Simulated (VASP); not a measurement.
# V2O5 in VASP: single point with PBEsol+D3(BJ)+U

Aim: the single point of V2O5 with PBEsol+D3(BJ)+U.

Everything below comes from runs of VASP 6.6.1. Logs are shortened: lines on timing, memory, paths and dates and some standing lists are left out, and cuts for length are marked.

### 1 The cell of the first run

The cell holds a slab with vacuum, 14 atoms: a = 6.279 Å, b = 6.416 Å, c = 19.595 Å, α = 90.00°, β = 90.00°, γ = 75.71°.

### 2 Single point, PBEsol+D3(BJ)+U, collinear spin, ferromagnetic start

Contents of INCAR:

```
ALGO = Normal ; EDIFF = 1E-6
ENCUT = 520 ; GGA = PS
ISIF = 2 ; ISMEAR = -1
ISPIN = 2 ; IVDW = 12
KPAR = 4 ; LASPH = True
LCHARG = False ; LDAU = True
LDAUJ = 0 0 ; LDAUL = -1 2
LDAUPRINT = 1 ; LDAUTYPE = 2
LDAUU = 0 3.25 ; LMAXMIX = 4
LORBIT = 11 ; LREAL = False
LWAVE = False ; MAGMOM = 0 0 0 0 0 0 0 0 0 0 2 2 2 2
NBANDS = 73 ; NELM = 150
PREC = Accurate ; SIGMA = 0.02
```

Contents of KPOINTS:

```
k-points
0
Gamma
  4 4 1
```

Contents of POSCAR:

```
V2O5
1.0
    6.2788537958     -0.0096791819      0.0000000000
    1.5930053099      6.2152207815      0.0000000000
    0.0000000000      0.0000000000     19.5947179511
O V
10 4
Direct
    0.4684417280      0.2914800833      0.6150915330
    0.1612882143      0.8596287183      0.5981675827
    0.1179886687      0.2898819829      0.5352543303
    0.4634197138      0.9845416869      0.5113069944
    0.3623476830      0.5632257643      0.5062787906
    0.7871519190      0.6462220269      0.4937212094
    0.6860798882      0.2249061043      0.4886930056
    0.0315109333      0.9195658082      0.4647456697
   -0.0117886123      0.3498190728      0.4018324173
    0.6810578740      0.9179677079      0.3849084670
    0.4063158866      0.2898430162      0.5378126461
    0.2513240237      0.8353726949      0.5227915170
    0.8981755783      0.3740750962      0.4772084830
    0.7431837154      0.9196047750      0.4621873539
```

Potentials or basis: VASP PAW PBE potentials, release 64 (O, V_sv).

On the command line:

```bash
cat potpaw_PBE.64/O/POTCAR potpaw_PBE.64/V_sv/POTCAR > POTCAR
mpirun -np 4 vasp_std > vasp.out
```

OUTCAR:

```text
EDIFF = 1E-6
   ENCUT = 520
   GGA = PS
   ISIF = 2
   ISMEAR = -1
   ISPIN = 2
   IVDW = 12
   LASPH = True
   LORBIT = 11
   LREAL = False
   NELM = 150
   PREC = Accurate
 IVDW          = 12

 ion  position               nearest neighbor table
   1  0.468  0.291  0.615-  11 1.56
   2  0.161  0.860  0.598-  12 1.58
   3  0.118  0.290  0.535-  13 1.77  11 1.81
   4  0.463  0.985  0.511-  12 1.84  14 1.96  11 1.97
   5  0.362  0.563  0.506-  12 1.74  11 1.82
   6  0.787  0.646  0.494-  13 1.74  14 1.82
   7  0.686  0.225  0.489-  13 1.84  11 1.96  14 1.97
   8  0.032  0.920  0.465-  12 1.77  14 1.81
   9  0.988  0.350  0.402-  13 1.58
  10  0.681  0.918  0.385-  14 1.56
  11  0.406  0.290  0.538-   1 1.56   3 1.81   5 1.82   7 1.96   4 1.97
  12  0.251  0.835  0.523-   2 1.58   5 1.74   8 1.77   4 1.84
  13  0.898  0.374  0.477-   9 1.58   6 1.74   3 1.77   7 1.84
  14  0.743  0.920  0.462-  10 1.56   8 1.81   6 1.82   4 1.96   7 1.97

  LATTYP: Found a simple monoclinic cell.
 ALAT       =     6.2788612563
 B/A-ratio  =     3.1207438979
 C/A-ratio  =     1.0218609411
 COS(beta)  =    -0.2467880248

  Lattice vectors:

 A1 = (   6.2788537958,  -0.0096791819,   0.0000000000)
 A2 = (   0.0000000000,   0.0000000000,  19.5947179511)
 A3 = (  -1.5930053099,  -6.2152207815,   0.0000000000)

Analysis of symmetry for initial positions (statically):
=====================================================================
 Subroutine PRICEL returns:
 Original cell was already a primitive cell.

 Routine SETGRP: Setting up the symmetry group for a
 simple monoclinic supercell.

 Subroutine GETGRP returns: Found  2 space group operations
 (whereof  1 operations were pure point group operations)
 out of a pool of  4 trial point group operations.

The static configuration has the point symmetry C_1 .
 The point group associated with its full space group is S_2 .

Analysis of symmetry for dynamics (positions and initial velocities):
=====================================================================
 Subroutine PRICEL returns:
 Original cell was already a primitive cell.

 Routine SETGRP: Setting up the symmetry group for a
 simple monoclinic supercell.

 Subroutine GETGRP returns: Found  2 space group operations
 (whereof  1 operations were pure point group operations)
 out of a pool of  4 trial point group operations.
[... 326 lines left out ...]
      4     -70.2150      1.00000
      5     -44.7237      1.00000
      6     -44.7218      1.00000
[... 699 lines left out ...]
     67      -1.6511      0.00000
     68      -1.5207      0.00000
 Fermi energy:        -6.0587366952

 spin component 2

 k-point     1 :       0.0000    0.0000    0.0000
  band No.  band energies     occupation
      1     -70.6267      1.00000
      2     -70.6213      1.00000
      3     -70.2153      1.00000
      4     -70.2150      1.00000
      5     -44.7237      1.00000
      6     -44.7218      1.00000
[... 699 lines left out ...]
     67      -1.6511      0.00000
     68      -1.5207      0.00000
 [bands above 68 left out]

------------------------ aborting loop because EDIFF is reached ----------------------------------------

 Edisp (eV)   -0.95029

 E8    (eV) :    -0.5890

  FORCE on cell =-STRESS in cart. coord.  units (eV):
  Direction    XX          YY          ZZ          XY          YZ          ZX
  --------------------------------------------------------------------------------------
  -------------------------------------------------------------------------------------
  Total       3.24244     3.00857     5.17273    -0.11121     0.04359     0.08157
  in kB       6.79101     6.30120    10.83386    -0.23293     0.09129     0.17085
  external pressure =        7.98 kB  Pullay stress =        0.00 kB

 VOLUME and BASIS-vectors are now :
 -----------------------------------------------------------------------------
  energy-cutoff  :      520.00
  volume of cell :      764.98
      direct lattice vectors                 reciprocal lattice vectors
     6.278853796 -0.009679182  0.000000000     0.159201835 -0.040804563  0.000000000
     1.593005310  6.215220782  0.000000000     0.000247931  0.160831784  0.000000000
     0.000000000  0.000000000 19.594717951     0.000000000  0.000000000  0.051034161

 POSITION                                       TOTAL-FORCE (eV/Angst)
 -----------------------------------------------------------------------------------
      3.40561      1.80708     12.05255         0.204680      0.016632      0.829774
      2.38210      5.34122     11.72093        -0.264221      0.068236      0.734477
      1.20262      1.80054     10.48816        -0.022530     -0.081925      0.246915
      4.47812      6.11466     10.01892         0.101543      0.020648      0.009241
      3.17235      3.49707      9.92039         0.072942     -0.132715     -0.132979
      5.97185      4.00879      9.67433        -0.072942      0.132715      0.132979
      4.66607      1.39120      9.57580        -0.101543     -0.020648     -0.009241
      1.66273      5.71500      9.10656         0.022530      0.081925     -0.246915
      6.76210      2.16464      7.87379         0.264221     -0.068236     -0.734477
      5.73859      5.69878      7.54217        -0.204680     -0.016632     -0.829774
      3.01292      1.79751     10.53829        -0.051207     -0.169109     -0.722493
      2.90878      5.18959     10.24395         0.242265      0.107916     -0.407349
      6.23542      2.31627      9.35077        -0.242265     -0.107916      0.407349
      6.13128      5.70835      9.05643         0.051207      0.169109      0.722493
 -----------------------------------------------------------------------------------
    total drift:                               -0.000074     -0.000002     -0.000119

  FREE ENERGIE OF THE ION-ELECTRON SYSTEM (eV)
  ---------------------------------------------------
  free  energy   TOTEN  =      -109.2010607228 eV

  energy  without entropy=     -109.2010607228  energy(sigma->0) =     -109.20106072

 total charge

# of ion       s       p       d       tot
------------------------------------------
    1        1.616   3.325   0.000   4.941
    2        1.612   3.335   0.000   4.947
    3        1.577   3.463   0.000   5.039
    4        1.561   3.506   0.000   5.067
    5        1.576   3.468   0.000   5.044
    6        1.576   3.468   0.000   5.044
    7        1.561   3.506   0.000   5.067
    8        1.577   3.463   0.000   5.039
    9        1.612   3.335   0.000   4.947
   10        1.616   3.325   0.000   4.941
   11        2.381   6.438   3.163  11.981
   12        2.402   6.443   3.261  12.106
   13        2.402   6.443   3.261  12.106
   14        2.381   6.438   3.163  11.981
--------------------------------------------------
tot         25.450  59.954  12.849  98.253

 magnetization (x)

# of ion       s       p       d       tot
------------------------------------------
    1        0.000  -0.000   0.000  -0.000
    2       -0.000  -0.000   0.000  -0.000
    3       -0.000  -0.000   0.000  -0.000
    4       -0.000   0.000   0.000   0.000
    5       -0.000  -0.000   0.000  -0.000
    6       -0.000  -0.000   0.000  -0.000
    7       -0.000   0.000   0.000   0.000
    8       -0.000  -0.000   0.000  -0.000
    9       -0.000  -0.000   0.000  -0.000
   10        0.000  -0.000   0.000  -0.000
   11        0.000  -0.000   0.000   0.000
   12        0.000   0.000   0.000   0.000
   13        0.000   0.000   0.000   0.000
   14        0.000  -0.000   0.000   0.000
--------------------------------------------------
tot         -0.000  -0.000   0.000   0.000
```

stdout:

```text
POSCAR found type information on POSCAR O V
 POSCAR found :  2 types and      14 ions
 scaLAPACK will be used
 -----------------------------------------------------------------------------
|                                                                             |
|                                                                             |
|     You enforced a specific xc type in the INCAR file but a different       |
|     I HOPE YOU KNOW WHAT YOU ARE DOING!                                     |
|                                                                             |
 -----------------------------------------------------------------------------

 LDA part: xc-table for (Slater+PW92), standard interpolation
 POSCAR, INCAR and KPOINTS ok, starting setup
 FFT: planning ... GRIDC
 FFT: planning ... GRID_SOFT
 FFT: planning ... GRID
 WAVECAR not read
 entering main loop
```

Wall time 17 min (4 MPI ranks of Intel Xeon Platinum 8488C (Sapphire Rapids), shared host); peak memory 1.5 GiB.

Results:

* Free energy: -109.2011 eV
* Largest force: 0.855 eV/Å
* Band gap on the k mesh: 2.62 eV
* Net moment: 0.00 μB per cell
* Valence electrons inside the program's atomic spheres: O 4.94, 4.95, 5.04, 5.07 (each value once); V 11.98, 12.11 (each value once)
* Dispersion energy per atom: -0.068 eV

Forces in eV/Å, atoms in the order of the input:
```
O    0.205  0.017  0.830
O   -0.264  0.068  0.734
O   -0.023 -0.082  0.247
O    0.102  0.021  0.009
O    0.073 -0.133 -0.133
O   -0.073  0.133  0.133
O   -0.102 -0.021 -0.009
O    0.023  0.082 -0.247
O    0.264 -0.068 -0.734
O   -0.205 -0.017 -0.830
V   -0.051 -0.169 -0.722
V    0.242  0.108 -0.407
V   -0.242 -0.108  0.407
V    0.051  0.169  0.722
```

Eigenvalues of the final occupation matrices:
| site | spin | trace | eigenvalues |
| --- | --- | --- | --- |
| site 11 d | 1 | 1.61 | 0.14 0.29 0.31 0.35 0.51 |
| site 11 d | 2 | 1.61 | 0.14 0.29 0.31 0.35 0.51 |
| site 12 d | 1 | 1.66 | 0.23 0.24 0.33 0.35 0.50 |
| site 12 d | 2 | 1.66 | 0.23 0.24 0.33 0.35 0.50 |
| site 13 d | 1 | 1.66 | 0.23 0.24 0.33 0.35 0.50 |
| site 13 d | 2 | 1.66 | 0.23 0.24 0.33 0.35 0.50 |
| site 14 d | 1 | 1.61 | 0.14 0.29 0.31 0.35 0.51 |
| site 14 d | 2 | 1.61 | 0.14 0.29 0.31 0.35 0.51 |

Caveat: there is no dipole correction, which matters where the two faces differ; the moments typed at the start vanished in this run; the PAW data sets were made with another functional, which shifts forces and pressure a little. The state reached can hang on the start; a lower one may exist.
